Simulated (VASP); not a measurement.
# SrZn2N2 (P1) in VASP: reference runs

How does SrZn2N2 come out in PBE? The cell is run as given.

Everything below comes from runs of VASP 6.6.1. Logs are shortened: lines on timing, memory, paths and dates and some standing lists are left out, and cuts for length are marked.

**1. The cell of the first run**

The typed cell holds 10 atoms: a = 6.098 Å, b = 5.760 Å, c = 5.706 Å, α = 109.07°, β = 109.32°, γ = 107.18°.

The cell comes from a database or a generator and needn't be the stable form of this composition.

**2. Single point, PBE**

File INCAR:

```
SYSTEM = SrZn2N2
  PREC = Accurate
  ENCUT = 520
  EDIFF = 1E-7
  ISMEAR = -1
  SIGMA = 0.05
  LREAL = .FALSE.
  LASPH = .TRUE.
  NELM = 100
  ALGO = Normal
  ISIF = 2
  LWAVE = .FALSE.
  LCHARG = .FALSE.
  GGA = PE
  NBANDS = 55
```

File KPOINTS:

```
Automatic mesh
0
G
  5 6 6
  0 0 0
```

File POSCAR:

```
SrZn2N2
1.0
   -3.3074603700      3.5920385000      3.6528639600
    3.3510881500     -3.2422617800      3.3823501200
    3.3014410800      3.2362424900     -3.3438005100
Sr Zn N
2 4 4
Direct
    0.2489664000      0.2438968300      0.9919683500
    0.7505700700      0.7483930900      0.9975059700
    0.8635240900      0.3615209500      0.2353434300
    0.1378591300      0.6384716600      0.7724352000
    0.3618535000      0.1287147900      0.4959572200
    0.6399720000      0.8732810600      0.5039165000
    0.3313937100      0.8350312200      0.1687260400
    0.6639978700      0.1702559800      0.8344738300
    0.8362543400      0.6629686500      0.4989604500
    0.1656088800      0.3374657800      0.5007130000
```

Potentials or basis: VASP PAW PBE potentials, release 64 (Sr_sv, Zn, N).

Launch:

```bash
$ cat potpaw_PBE.64/Sr_sv/POTCAR potpaw_PBE.64/Zn/POTCAR potpaw_PBE.64/N/POTCAR > POTCAR
$ mpirun -np 1 vasp_std > vasp.out
```

OUTCAR:

```text
SYSTEM = SrZn2N2
   PREC = Accurate
   ENCUT = 520
   EDIFF = 1E-7
   ISMEAR = -1
   LREAL = .FALSE.
   LASPH = .TRUE.
   NELM = 100
   ISIF = 2
   GGA = PE

 ion  position               nearest neighbor table
   1  0.249  0.244  0.992-  10 2.93   7 2.96  10 3.01   5 3.04   7 3.05   8 3.05   4 3.06   5 3.06
                             4 3.07   9 3.10   3 3.22   8 3.23   9 3.24   6 3.27   6 3.28   3 3.30
   2  0.751  0.748  0.998-   9 2.96   9 2.97   8 2.97   8 2.99   6 3.04   6 3.09   3 3.09   3 3.10
                             7 3.13  10 3.15   4 3.16   7 3.18  10 3.21   5 3.22   5 3.30   4 3.30
   3  0.864  0.362  0.235-   8 1.91   9 1.98  10 2.04   4 2.56   2 3.09   2 3.10   1 3.22   1 3.30

   4  0.138  0.638  0.772-   7 1.89  10 2.01   9 2.06   3 2.56   1 3.06   1 3.07   2 3.16   2 3.30

   5  0.362  0.129  0.496-  10 1.93   7 1.98   8 2.07   6 2.55   1 3.04   1 3.06   2 3.22   2 3.30

   6  0.640  0.873  0.504-   9 1.94   8 2.02   7 2.08   5 2.55   2 3.04   2 3.09   1 3.27   1 3.28

   7  0.331  0.835  0.169-   4 1.89   5 1.98   6 2.08   1 2.96   1 3.05   2 3.13   2 3.18
   8  0.664  0.170  0.834-   3 1.91   6 2.02   5 2.07   2 2.97   2 2.99   1 3.05   1 3.23
   9  0.836  0.663  0.499-   6 1.94   3 1.98   4 2.06   2 2.96   2 2.97   1 3.10   1 3.24
  10  0.166  0.337  0.501-   5 1.93   4 2.01   3 2.04   1 2.93   1 3.01   2 3.15   2 3.21

  LATTYP: Found a triclinic cell.
 ALAT       =     5.7055920385
 B/A-ratio  =     1.6880051292
 C/A-ratio  =     1.0096080983
 COS(alpha) =     0.0065713924
 COS(beta)  =     0.3267524551
 COS(gamma) =     0.8018588945

  Lattice vectors:

 A1 = (   3.3014410800,   3.2362424900,  -3.3438005100)
 A2 = (   6.6089014500,  -0.3557960100,  -6.9966644700)
 A3 = (  -3.3510881500,   3.2422617800,  -3.3823501200)

Analysis of symmetry for initial positions (statically):
=====================================================================
 Subroutine PRICEL returns:
 Original cell was already a primitive cell.

 Routine SETGRP: Setting up the symmetry group for a
 triclinic supercell.

 Subroutine GETGRP returns: Found  1 space group operations
 (whereof  1 operations were pure point group operations)
 out of a pool of  2 trial point group operations.

The static configuration has the point symmetry C_1 .

Analysis of symmetry for dynamics (positions and initial velocities):
=====================================================================
 Subroutine PRICEL returns:
 Original cell was already a primitive cell.

 Routine SETGRP: Setting up the symmetry group for a
 triclinic supercell.

[... 126 lines left out ...]
   ISIF   =      2    stress and relaxation
   ISYM   =      2    0-nonsym 1-usesym 2-fastsym
   POTIM  = 0.5000    time-step for ionic-motion
   TEBEG  =    0.0;   TEEND  =   0.0 temperature during run
   PSTRESS=    0.0 pullay stress
   NELECT =      88.0000    total number of electrons
   NUPDOWN=      -1.0000    fix difference up-down
   EMIN   =  10.00;   EMAX   =-10.00  energy-range for DOS
   EFERMI =   0.00;   METHOD = LEGACY
   ISMEAR =    -1;   SIGMA  =   0.05  broadening in eV -4-tet -1-fermi 0-gaus
   EFERMI_NEDOS =   21; number of points for ismear=-14 and -15
   IALGO  =     38    algorithm
   IMIX   =      4    mixing-type and parameters
     AMIX     =   0.40;   BMIX     =  1.00
     AMIX_MAG =   1.60;   BMIX_MAG =  1.00
  volume/ion in A,a.u.               =      15.94       107.58
  Fermi-wavevector in a.u.,A,eV,Ry     =   1.342926  2.537762 24.537432  1.803450
  Thomas-Fermi vector in A             =   2.471041
   LORBIT       =      0    0 simple, 1 ext, 2 COOP (PROOUT), +10 PAW based schemes
   GGA     = PE    functional components
[... 5 lines left out ...]
 non-spin polarized calculation
  energy-cutoff  :      520.00
  volume of cell :      159.42
 maximum number of plane-waves:      4313
 NGX is ok and might be reduce to    48
   NGX = 23   NGY = 21   NGZ = 21

 number of electron      87.9999997 magnetization

 Free energy of the ion-electron system (eV)
  ---------------------------------------------------
  ext. energy  EPLUGINS =         0.00000000
  ---------------------------------------------------
  free energy    TOTEN  =       -41.97116935 eV

  energy without entropy =      -41.97087608  energy(sigma->0) =      -41.97102272

 E-fermi :   2.6394     XC(G=0): -10.2864

 val. band max:        2.4340768503   @ k =   0.0000   0.0000   0.0000
 cond. band min:       2.7867556500   @ k =   0.0000   0.0000   0.0000
 fundamental gap:      0.3526787997
 Fermi energy:         2.6393844644

 k-point     1 :       0.0000    0.0000    0.0000
  band No.  band energies     occupation
      1     -32.6955      2.00000
      2     -32.6369      2.00000
      3     -15.1946      2.00000
      4     -14.7042      2.00000
      5     -14.7008      2.00000
      6     -14.6407      2.00000
[... 1381 lines left out ...]
     54       7.5380      0.00000
     55       7.8491      0.00000

 [... further k-points ...]

------------------------ aborting loop because EDIFF is reached ----------------------------------------

  FORCE on cell =-STRESS in cart. coord.  units (eV):
  Direction    XX          YY          ZZ          XY          YZ          ZX
  --------------------------------------------------------------------------------------
  -------------------------------------------------------------------------------------
  Total       -3.1659792     -6.7527406      3.4318341      0.7115871     -2.2930050     -0.2903653
  in kB      -31.8176251    -67.8640508     34.4894287      7.1513455    -23.0443633     -2.9181290
  external PRESSURE =     -21.7307491 kB  Pullay stress =       0.0000000 kB

 VOLUME and BASIS-vectors are now :
 -----------------------------------------------------------------------------
  energy-cutoff  :      520.00
  volume of cell :      159.42
      direct lattice vectors                 reciprocal lattice vectors
    -3.307460370  3.592038500  3.652863960    -0.000656296  0.140331102  0.135169175
     3.351088150 -3.242261780  3.382350120     0.149492981 -0.006274049  0.141526961
     3.301441080  3.236242490 -3.343800510     0.150499482  0.146955356 -0.008239624

 POSITION                                       TOTAL-FORCE (eV/Angst)
 -----------------------------------------------------------------------------------
      3.26880      3.31377     -1.58256         0.250834      0.050388      0.057371
      3.31866      3.49776      1.93760        -0.142802      0.062940     -0.108962
     -0.86761      2.69129      3.59018         0.119122      0.276397     -0.018984
      4.23376      0.92489      0.08025        -0.527921     -0.459058      0.103114
      0.87189      2.48750      0.09878        -0.002533      0.174120     -0.038240
      2.47341      1.09819      3.60648         0.103678     -0.291104      0.002323
      2.25923     -0.97097      3.47072         0.035729      0.530020      0.123798
      1.12936      4.53365      0.21105        -0.215818     -0.367035     -0.085064
      1.10308      2.46910      3.62869         0.518660      0.007814      0.080035
      2.23621      1.12115      0.07209        -0.138949      0.015517     -0.115392
 -----------------------------------------------------------------------------------
    total drift:                               -0.002156     -0.001043      0.001379

  FREE ENERGIE OF THE ION-ELECTRON SYSTEM (eV)
  ---------------------------------------------------
  free  energy   TOTEN  =       -41.9711693490 eV

  energy  without entropy=      -41.9708760835  energy(sigma->0) =      -41.97102272
```

It took 28 min on 1 thread of AMD EPYC 7R43 (Zen 3), shared host; peak memory 0.72 GiB.

Results:

- Free energy: -41.9712 eV
- Pressure: -2.2 GPa
- Largest force: 0.707 eV/Å
- Band gap on the k mesh: 0.35 eV, direct

Forces in eV/Å, atoms in the order of the input:
```
Sr   0.251  0.050  0.057
Sr  -0.143  0.063 -0.109
Zn   0.119  0.276 -0.019
Zn  -0.528 -0.459  0.103
Zn  -0.003  0.174 -0.038
Zn   0.104 -0.291  0.002
N    0.036  0.530  0.124
N   -0.216 -0.367 -0.085
N    0.519  0.008  0.080
N   -0.139  0.016 -0.115
```
